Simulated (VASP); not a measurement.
# SrCo2P2 (I4/mmm) in VASP: notebook

The runs below take SrCo2P2 through single point, with PBEsol.

Program: VASP 6.6.1. These are calculated values, not measurements. Logs are shortened: lines on timing, memory, paths and dates and some standing lists are left out, and cuts for length are marked.

## Step 1: The cell of the first run

It takes space group I4/mmm (No. 139, tetragonal). The conventional cell has a = 3.751 Å, b = 3.751 Å, c = 11.622 Å, α = 90.00°, β = 90.00°, γ = 90.00°. Sr (site symmetry 4/mmm) has 10 P at 3.18 to 4.05 Å and 8 Co at 3.46 Å and 4 Sr at 3.75 Å within 4.2 Å. Within 2.9 Å of Co (site symmetry -4m2) lie 4 P at 2.20 Å and 4 Co at 2.65 Å. Within 2.9 Å of P (site symmetry 4mm) lie 4 Co at 2.20 Å.

## Step 2: Single point, PBEsol, collinear spin, ferromagnetic start (16.35 Å³/atom)

INCAR reads:

```
SYSTEM = SrCo2P2
  PREC = Accurate
  ENCUT = 600
  EDIFF = 1E-6
  ISMEAR = 0
  SIGMA = 0.1
  LREAL = .FALSE.
  LASPH = .TRUE.
  NELM = 200
  ALGO = Normal
  ISIF = 2
  LWAVE = .FALSE.
  LCHARG = .FALSE.
  ISPIN = 2
  MAGMOM = 0 0.35 0.35 0 0
  LORBIT = 11
  LMAXMIX = 4
  GGA = PS
  NBANDS = 31
  GGA_COMPAT = .FALSE.
  KPAR = 4
```

KPOINTS reads:

```
regular mesh
0
G
  14 14 14
  0 0 0
```

POSCAR reads:

```
SrCo2P2
1.0
   -1.8752708230      1.8752708230      5.8107897869
    1.8752708230     -1.8752708230      5.8107897869
    1.8752708230      1.8752708230     -5.8107897869
Sr Co P
1 2 2
Direct
    0.0000000000      0.0000000000      0.0000000000
    0.7500000000      0.2500000000      0.5000000000
    0.2500000000      0.7500000000      0.5000000000
    0.3483638898      0.3483638898      0.0000000000
    0.6516361102      0.6516361102      0.0000000000
```

Potentials or basis: VASP PAW PBE potentials, release 64 (Sr_sv, Co, P).

Launch:

```console
> cat potpaw_PBE.64/Sr_sv/POTCAR potpaw_PBE.64/Co/POTCAR potpaw_PBE.64/P/POTCAR > POTCAR
> mpirun -np 4 vasp_std > vasp.out
```

OUTCAR:

```text
SYSTEM = SrCo2P2
   PREC = Accurate
   ENCUT = 600
   EDIFF = 1E-6
   ISMEAR = 0
   LREAL = .FALSE.
   LASPH = .TRUE.
   NELM = 200
   ISIF = 2
   ISPIN = 2
   LORBIT = 11
   GGA = PS

 ion  position               nearest neighbor table
   1  0.000  0.000  0.000-   5 3.18   4 3.18   5 3.18   4 3.18   5 3.18   4 3.18   4 3.18   5 3.18
                             2 3.46   3 3.46   2 3.46   3 3.46   2 3.46   2 3.46   3 3.46   3 3.46
   2  0.750  0.250  0.500-   4 2.20   5 2.20   4 2.20   5 2.20   3 2.65   3 2.65   3 2.65   3 2.65
                             1 3.46   1 3.46   1 3.46   1 3.46
   3  0.250  0.750  0.500-   4 2.20   5 2.20   4 2.20   5 2.20   2 2.65   2 2.65   2 2.65   2 2.65
                             1 3.46   1 3.46   1 3.46   1 3.46
   4  0.348  0.348  0.000-   3 2.20   2 2.20   2 2.20   3 2.20   1 3.18   1 3.18   1 3.18   1 3.18

   5  0.652  0.652  0.000-   3 2.20   2 2.20   2 2.20   3 2.20   1 3.18   1 3.18   1 3.18   1 3.18

  LATTYP: Found a body centered tetragonal cell.
 ALAT       =     3.7505416460
 C/A-ratio  =     3.0986403220

  Lattice vectors:

 A1 = (  -1.8752708230,   1.8752708230,   5.8107897869)
 A2 = (   1.8752708230,  -1.8752708230,   5.8107897869)
 A3 = (   1.8752708230,   1.8752708230,  -5.8107897869)

Analysis of symmetry for initial positions (statically):
=====================================================================
 Subroutine PRICEL returns:
 Original cell was already a primitive cell.

 Routine SETGRP: Setting up the symmetry group for a
 body centered tetragonal supercell.

 Subroutine GETGRP returns: Found 16 space group operations
 (whereof 16 operations were pure point group operations)
 out of a pool of 16 trial point group operations.

The static configuration has the point symmetry D_4h.

Analysis of symmetry for dynamics (positions and initial velocities):
=====================================================================
 Subroutine PRICEL returns:
 Original cell was already a primitive cell.

 Routine SETGRP: Setting up the symmetry group for a
 body centered tetragonal supercell.

 Subroutine GETGRP returns: Found 16 space group operations
 (whereof 16 operations were pure point group operations)
 out of a pool of 16 trial point group operations.

The dynamic configuration has the point symmetry D_4h.

Analysis of structural, dynamic, and magnetic symmetry:
=====================================================================
 Subroutine PRICEL returns:
 Original cell was already a primitive cell.

 Routine SETGRP: Setting up the symmetry group for a
 body centered tetragonal supercell.

 Subroutine GETGRP returns: Found 16 space group operations
 (whereof 16 operations were pure point group operations)
 out of a pool of 16 trial point group operations.

The overall configuration has the point symmetry D_4h.

 Subroutine INISYM returns: Found 16 space group operations
 (whereof 16 operations are pure point group operations),
 and found     1 'primitive' translations

----------------------------------------------------------------------------------------

                                     Primitive cell

  volume of cell :      81.7378

  direct lattice vectors                    reciprocal lattice vectors
    -1.875270823  1.875270823  5.810789787     0.000000000  0.266628155  0.086046823
     1.875270823 -1.875270823  5.810789787     0.266628155  0.000000000  0.086046823
     1.875270823  1.875270823 -5.810789787     0.266628155  0.266628155  0.000000000

  length of vectors
     6.387374990  6.387374990  6.387374990     0.280168929  0.280168929  0.377069153

  position of ions in fractional coordinates (direct lattice)
     0.000000000  0.000000000  0.000000000
     0.750000000  0.250000000  0.500000000
     0.250000000  0.750000000  0.500000000
     0.348363890  0.348363890  0.000000000
     0.651636110  0.651636110  0.000000000

  ion indices of the primitive-cell ions
   primitive index   ion index
                 1           1
                 2           2
                 3           3
                 4           4
                 5           5

----------------------------------------------------------------------------------------

 KPOINTS: regular mesh

Automatic generation of k-mesh.
 Grid dimensions read from file:
 generate k-points for:   14   14   14

 Generating k-lattice:

  Cartesian coordinates                     Fractional coordinates (reciprocal lattice)
     0.000000000  0.019044868  0.006146202     0.071428571  0.000000000  0.000000000
     0.019044868  0.000000000  0.006146202     0.000000000  0.071428571  0.000000000
     0.019044868  0.019044868  0.000000000     0.000000000  0.000000000  0.071428571

  Length of vectors
     0.020012066  0.020012066  0.026933511

  Shift w.r.t. Gamma in fractional coordinates (k-lattice)
     0.000000000  0.000000000  0.000000000

 Subroutine IBZKPT returns following result:
 ===========================================

[... 69 lines left out ...]
   NGX = 25   NGY = 25   NGZ = 25

 number of electron      38.0000001 magnetization       0.7271392

 Free energy of the ion-electron system (eV)
  ---------------------------------------------------
  ext. energy  EPLUGINS =         0.00000000
  ---------------------------------------------------
  free energy    TOTEN  =       -33.35734647 eV

  energy without entropy =      -33.34101720  energy(sigma->0) =      -33.34918183

 E-fermi :   7.3039     XC(G=0): -11.1538

 val. band max:        7.3026133879   @ k =   0.3571   0.2143   0.1429
 cond. band min:       7.3050190336   @ k =  -0.2143   0.2143   0.0714
 fundamental gap:      0.0024056458
 Fermi energy:         7.3038573410

 spin component 1

 k-point     1 :       0.0000    0.0000    0.0000
  band No.  band energies     occupation
      1     -27.9436      1.00000
      2     -10.0813      1.00000
      3      -9.8997      1.00000
      4      -9.8997      1.00000
      5      -5.5479      1.00000
      6      -3.1986      1.00000
[... 23 lines left out ...]
     30      12.9618      0.00000
     31      15.4575      0.00000

 k-point     2 :       0.0714    0.0000    0.0000
  band No.  band energies     occupation
      1     -27.9422      1.00000
      2     -10.0771      1.00000
      3      -9.9261      1.00000
      4      -9.8973      1.00000
      5      -5.4947      1.00000
      6      -3.2113      1.00000
[... 740 lines left out ...]
 k-point    24 :       0.2857    0.1429    0.0000
  band No.  band energies     occupation
      1     -27.9204      1.00000
      2     -10.1902      1.00000
      3     -10.0153      1.00000
      4      -9.9568      1.00000
      5      -4.6300      1.00000
      6      -3.3897      1.00000
[... 23 lines left out ...]
     30      14.6480      0.00000
     31      15.1565      0.00000

 [... further k-points ...]

 spin component 2

 k-point     1 :       0.0000    0.0000    0.0000
  band No.  band energies     occupation
      1     -27.9394      1.00000
      2     -10.0787      1.00000
      3      -9.8926      1.00000
      4      -9.8926      1.00000
      5      -5.5387      1.00000
      6      -3.1836      1.00000
[... 23 lines left out ...]
     30      12.9876      0.00000
     31      15.4884      0.00000

 k-point     2 :       0.0714    0.0000    0.0000
  band No.  band energies     occupation
      1     -27.9380      1.00000
      2     -10.0745      1.00000
      3      -9.9189      1.00000
      4      -9.8903      1.00000
      5      -5.4854      1.00000
      6      -3.1964      1.00000
[... 740 lines left out ...]
 k-point    24 :       0.2857    0.1429    0.0000
  band No.  band energies     occupation
      1     -27.9162      1.00000
      2     -10.1819      1.00000
      3     -10.0130      1.00000
      4      -9.9495      1.00000
      5      -4.6209      1.00000
      6      -3.3759      1.00000
[... 23 lines left out ...]
     30      14.6966      0.00000
     31      15.2062      0.00000

 [... further k-points ...]

------------------------ aborting loop because EDIFF is reached ----------------------------------------

  FORCE on cell =-STRESS in cart. coord.  units (eV):
  Direction    XX          YY          ZZ          XY          YZ          ZX
  --------------------------------------------------------------------------------------
  -------------------------------------------------------------------------------------
  Total       -1.1508150     -1.1508150     -1.2210651     -0.0000000     -0.0000000      0.0000000
  in kB      -22.5576034    -22.5576034    -23.9346035     -0.0000000     -0.0000000      0.0000000
  external PRESSURE =     -23.0166034 kB  Pullay stress =       0.0000000 kB

 VOLUME and BASIS-vectors are now :
 -----------------------------------------------------------------------------
  energy-cutoff  :      600.00
  volume of cell :       81.74
      direct lattice vectors                 reciprocal lattice vectors
    -1.875270823  1.875270823  5.810789787     0.000000000  0.266628155  0.086046823
     1.875270823 -1.875270823  5.810789787     0.266628155  0.000000000  0.086046823
     1.875270823  1.875270823 -5.810789787     0.266628155  0.266628155  0.000000000

 POSITION                                       TOTAL-FORCE (eV/Angst)
 -----------------------------------------------------------------------------------
      0.00000      0.00000      0.00000        -0.000000     -0.000000     -0.000000
      0.00000      1.87527      2.90539        -0.000000     -0.000000     -0.000000
      1.87527      0.00000      2.90539        -0.000000     -0.000000      0.000000
      0.00000      0.00000      4.04854        -0.000000     -0.000000      0.001818
      0.00000      0.00000      7.57304         0.000000      0.000000     -0.001818
 -----------------------------------------------------------------------------------
    total drift:                               -0.000000      0.000000      0.000000

  FREE ENERGIE OF THE ION-ELECTRON SYSTEM (eV)
  ---------------------------------------------------
  free  energy   TOTEN  =       -33.3573464738 eV

  energy  without entropy=      -33.3410171951  energy(sigma->0) =      -33.34918183

 total charge

# of ion       s       p       d       tot
------------------------------------------
    1        2.007   5.748   0.259   8.014
    2        0.465   0.595   7.508   8.567
    3        0.465   0.595   7.508   8.567
    4        1.026   1.471   0.000   2.497
    5        1.026   1.471   0.000   2.497
--------------------------------------------------
tot          4.988   9.879  15.275  30.142

 magnetization (x)

# of ion       s       p       d       tot
------------------------------------------
    1        0.001   0.001   0.005   0.006
    2        0.006  -0.001   0.347   0.352
    3        0.006  -0.001   0.347   0.352
    4        0.000   0.003   0.000   0.003
    5        0.000   0.003   0.000   0.003
--------------------------------------------------
tot          0.013   0.005   0.699   0.717
```

It took 36 min on 4 MPI ranks of Intel Xeon Platinum 8375C at 2.90GHz (Ice Lake), shared host; peak memory 1.4 GiB.

Results:

```yaml
Free_energy: -33.3573 eV
Pressure: -2.3 GPa
Net_moment: 0.73 μB per cell
Site_moments: Sr +0.01; Co +0.35; P +0.00 μB
Valence_electrons_inside_the_program's_atomic_spheres: Sr 8.01; Co 8.57; P 2.50
```

Stress tensor (GPa, compression positive):
```
-2.26  0.00  0.00
 0.00 -2.26  0.00
 0.00  0.00 -2.39
```

Caveat: the PAW data sets were made with another functional, which shifts forces and pressure a little.

## Step 3: Single point, PBEsol, collinear spin, ferromagnetic start

This run uses another cell than the first one, of 15.87 Å³/atom.

Changes to INCAR since step 2:

```diff
@@ -12,5 +12,5 @@
   LWAVE = .FALSE.
-  LCHARG = .FALSE.
+  LCHARG = .TRUE.
   ISPIN = 2
-  MAGMOM = 0 0.35 0.35 0 0
+  MAGMOM = 0 0.44 0.44 0 0
   LORBIT = 11
@@ -18,2 +18,3 @@
   GGA = PS
+  LVHAR = .TRUE.
   NBANDS = 31
```

KPOINTS reads:

```
Automatic mesh
0
G
  14 14 14
  0 0 0
```

POSCAR reads:

```
SrCo2P2
1.0
   -1.8615744194      1.8615744194      5.7248633924
    1.8615744194     -1.8615744194      5.7248633924
    1.8615744194      1.8615744194     -5.7248633924
Sr Co P
1 2 2
Direct
    0.0000000000      0.0000000000      0.0000000000
    0.7500000000      0.2500000000      0.5000000000
    0.2500000000      0.7500000000      0.5000000000
    0.3503391657      0.3503391657      0.0000000000
    0.6496608343      0.6496608343      0.0000000000
```

Potentials or basis: VASP PAW PBE potentials, release 64 (Sr_sv, Co, P).

Launch:

```console
> cat potpaw_PBE.64/Sr_sv/POTCAR potpaw_PBE.64/Co/POTCAR potpaw_PBE.64/P/POTCAR > POTCAR
> mpirun -np 4 vasp_std > vasp.out
```

Wall time 16 min (4 MPI ranks of Intel Xeon Platinum 8488C (Sapphire Rapids), shared host); peak memory 1.3 GiB.

The run converged. Its results:

```
Free energy                                           : -33.3732 eV
Pressure                                              : 0.2 GPa
Net moment                                            : 0.66 μB per cell
Site moments                                          : Sr +0.01; Co +0.32; P +0.00 μB
Valence electrons inside the program's atomic spheres : Sr 8.04; Co 8.60; P 2.51
```

Stress tensor (GPa, compression positive):
```
0.26 0.00 0.00
0.00 0.26 0.00
0.00 0.00 0.10
```

Levels at points of the mesh, in eV from the Fermi level:
Spin up:
| k point | band 17 | band 18 | band 19 | band 20 | band 21 | band 22 |
| --- | --- | --- | --- | --- | --- | --- |
| (0.00, 0.00, 0.00) | -0.85 | -0.85 | -0.60 | 0.68 | 2.30 | 2.30 |
| (0.50, 0.00, 0.00) | -1.73 | -1.55 | 0.48 | 0.69 | 0.76 | 1.63 |
| (0.50, 0.50, 0.00) | -1.43 | -1.43 | -1.41 | -1.33 | -0.18 | -0.14 |
| (0.50, 0.50, 0.50) | -0.67 | -0.67 | -0.60 | -0.06 | 1.30 | 2.25 |
Spin down:
| k point | band 16 | band 17 | band 18 | band 19 | band 20 | band 21 |
| --- | --- | --- | --- | --- | --- | --- |
| (0.00, 0.00, 0.00) | -1.00 | -0.65 | -0.65 | 0.02 | 0.71 | 2.42 |
| (0.50, 0.00, 0.00) | -1.96 | -1.48 | -1.34 | 0.62 | 0.87 | 0.90 |
| (0.50, 0.50, 0.00) | -1.52 | -1.33 | -1.20 | -1.19 | -1.18 | 0.30 |
| (0.50, 0.50, 0.50) | -0.77 | -0.48 | -0.48 | 0.02 | 0.14 | 1.42 |

Caveat: the PAW data sets were made with another functional, which shifts forces and pressure a little.

## Step 4: Single point, PBEsol, collinear spin, ferromagnetic start (16.82 Å³/atom)

This run uses another cell than the first one, of 16.82 Å³/atom.

INCAR reads:

```
SYSTEM = SrCo2P2
PREC = Accurate
ENCUT = 600
EDIFF = 1E-6
ISMEAR = 0
SIGMA = 0.1
LREAL = .FALSE.
LASPH = .TRUE.
NELM = 200
ALGO = Normal
ISIF = 2
LWAVE = .FALSE.
LCHARG = .TRUE.
ISPIN = 2
MAGMOM = 0 0.35 0.35 0 0
LORBIT = 11
LMAXMIX = 4
GGA = PS
LVHAR = .TRUE.
NBANDS = 31
GGA_COMPAT = .FALSE.
KPAR = 4
```

KPOINTS is that of step 3.

POSCAR reads:

```
SrCo2P2
1.0
   -1.8888135482      1.8888135482      5.8945902283
    1.8888135482     -1.8888135482      5.8945902283
    1.8888135482      1.8888135482     -5.8945902283
Sr Co P
1 2 2
Direct
    0.0000000000      0.0000000000      0.0000000000
    0.7500000000      0.2500000000      0.5000000000
    0.2500000000      0.7500000000      0.5000000000
    0.3464694607      0.3464694607      0.0000000000
    0.6535305393      0.6535305393      0.0000000000
```

Launch:

```console
> cat potpaw_PBE.64/Sr_sv/POTCAR potpaw_PBE.64/Co/POTCAR potpaw_PBE.64/P/POTCAR > POTCAR
> mpirun -np 4 vasp_std > vasp.out
```

It took 14 min on 4 MPI ranks of Intel Xeon 6975P-C (Granite Rapids), shared host; peak memory 1.4 GiB.

The run converged. Its results:

```yaml
Free_energy: -33.3064 eV
Pressure: -4.5 GPa
Largest_force: 0.004 eV/Å
Net_moment: 0.79 μB per cell
Site_moments: Sr +0.01; Co +0.38; P +0.00 μB
Valence_electrons_inside_the_program's_atomic_spheres: Sr 7.99; Co 8.53; P 2.49
```

Forces in eV/Å, atoms in the order of the input:
```
Sr   0.000  0.000  0.000
Co   0.000  0.000  0.000
Co   0.000  0.000  0.000
P    0.000  0.000  0.004
P    0.000  0.000 -0.004
```

Stress tensor (GPa, compression positive):
```
-4.45  0.00  0.00
 0.00 -4.45  0.00
 0.00  0.00 -4.57
```

Levels at points of the mesh, in eV from the Fermi level:
Spin up:
```csv
k point,band 17,band 18,band 19,band 20,band 21,band 22
"(0.00, 0.00, 0.00)",-0.82,-0.82,-0.68,0.79,2.26,2.26
"(0.50, 0.00, 0.00)",-1.64,-1.49,0.43,0.76,0.77,1.52
"(0.50, 0.50, 0.00)",-1.48,-1.40,-1.40,-1.29,-0.27,-0.24
"(0.50, 0.50, 0.50)",-0.68,-0.68,-0.65,-0.16,1.27,2.17
```
Spin down:
```
           k point  band 16  band 17  band 18  band 19  band 20  band 21
(0.00, 0.00, 0.00)    -0.98    -0.59    -0.59     0.05     0.83     2.42
(0.50, 0.00, 0.00)    -1.87    -1.33    -1.24     0.60     0.93     1.00
(0.50, 0.50, 0.00)    -1.41    -1.37    -1.13    -1.11    -1.11     0.30
(0.50, 0.50, 0.50)    -0.61    -0.45    -0.45     0.05     0.09     1.42
```

Caveat: the cell stands under tension; the PAW data sets were made with another functional, which shifts forces and pressure a little.

## Step 5: Summary

```csv
cell,gap on the mesh (eV),pressure (GPa),moment (μB)
"a = 6.387 Å, angles 145.9, 145.9, 49.1°, 5 atoms, atomic positions A",none,-2.3,0.73
"a = 6.301 Å, angles 145.6, 145.6, 49.4°, 5 atoms, atomic positions B",none,0.2,0.66
"a = 6.472 Å, angles 146.1, 146.1, 48.8°, 5 atoms, atomic positions C",none,-4.5,0.79
```

Alike in all rows: task single point; level PBEsol; potentials or basis VASP PAW PBE potentials, release 64 (Sr_sv, Co, P); spin collinear, ferromagnetic start; k mesh 14 × 14 × 14; cutoff (eV) 600; smearing gaussian 0.1 eV.

Caveats: the PAW data sets were made with another functional, which shifts forces and pressure a little; the cell stands under tension (at least some runs).

Total energies depend on the potentials used, so only differences within one code and one set of settings carry meaning.
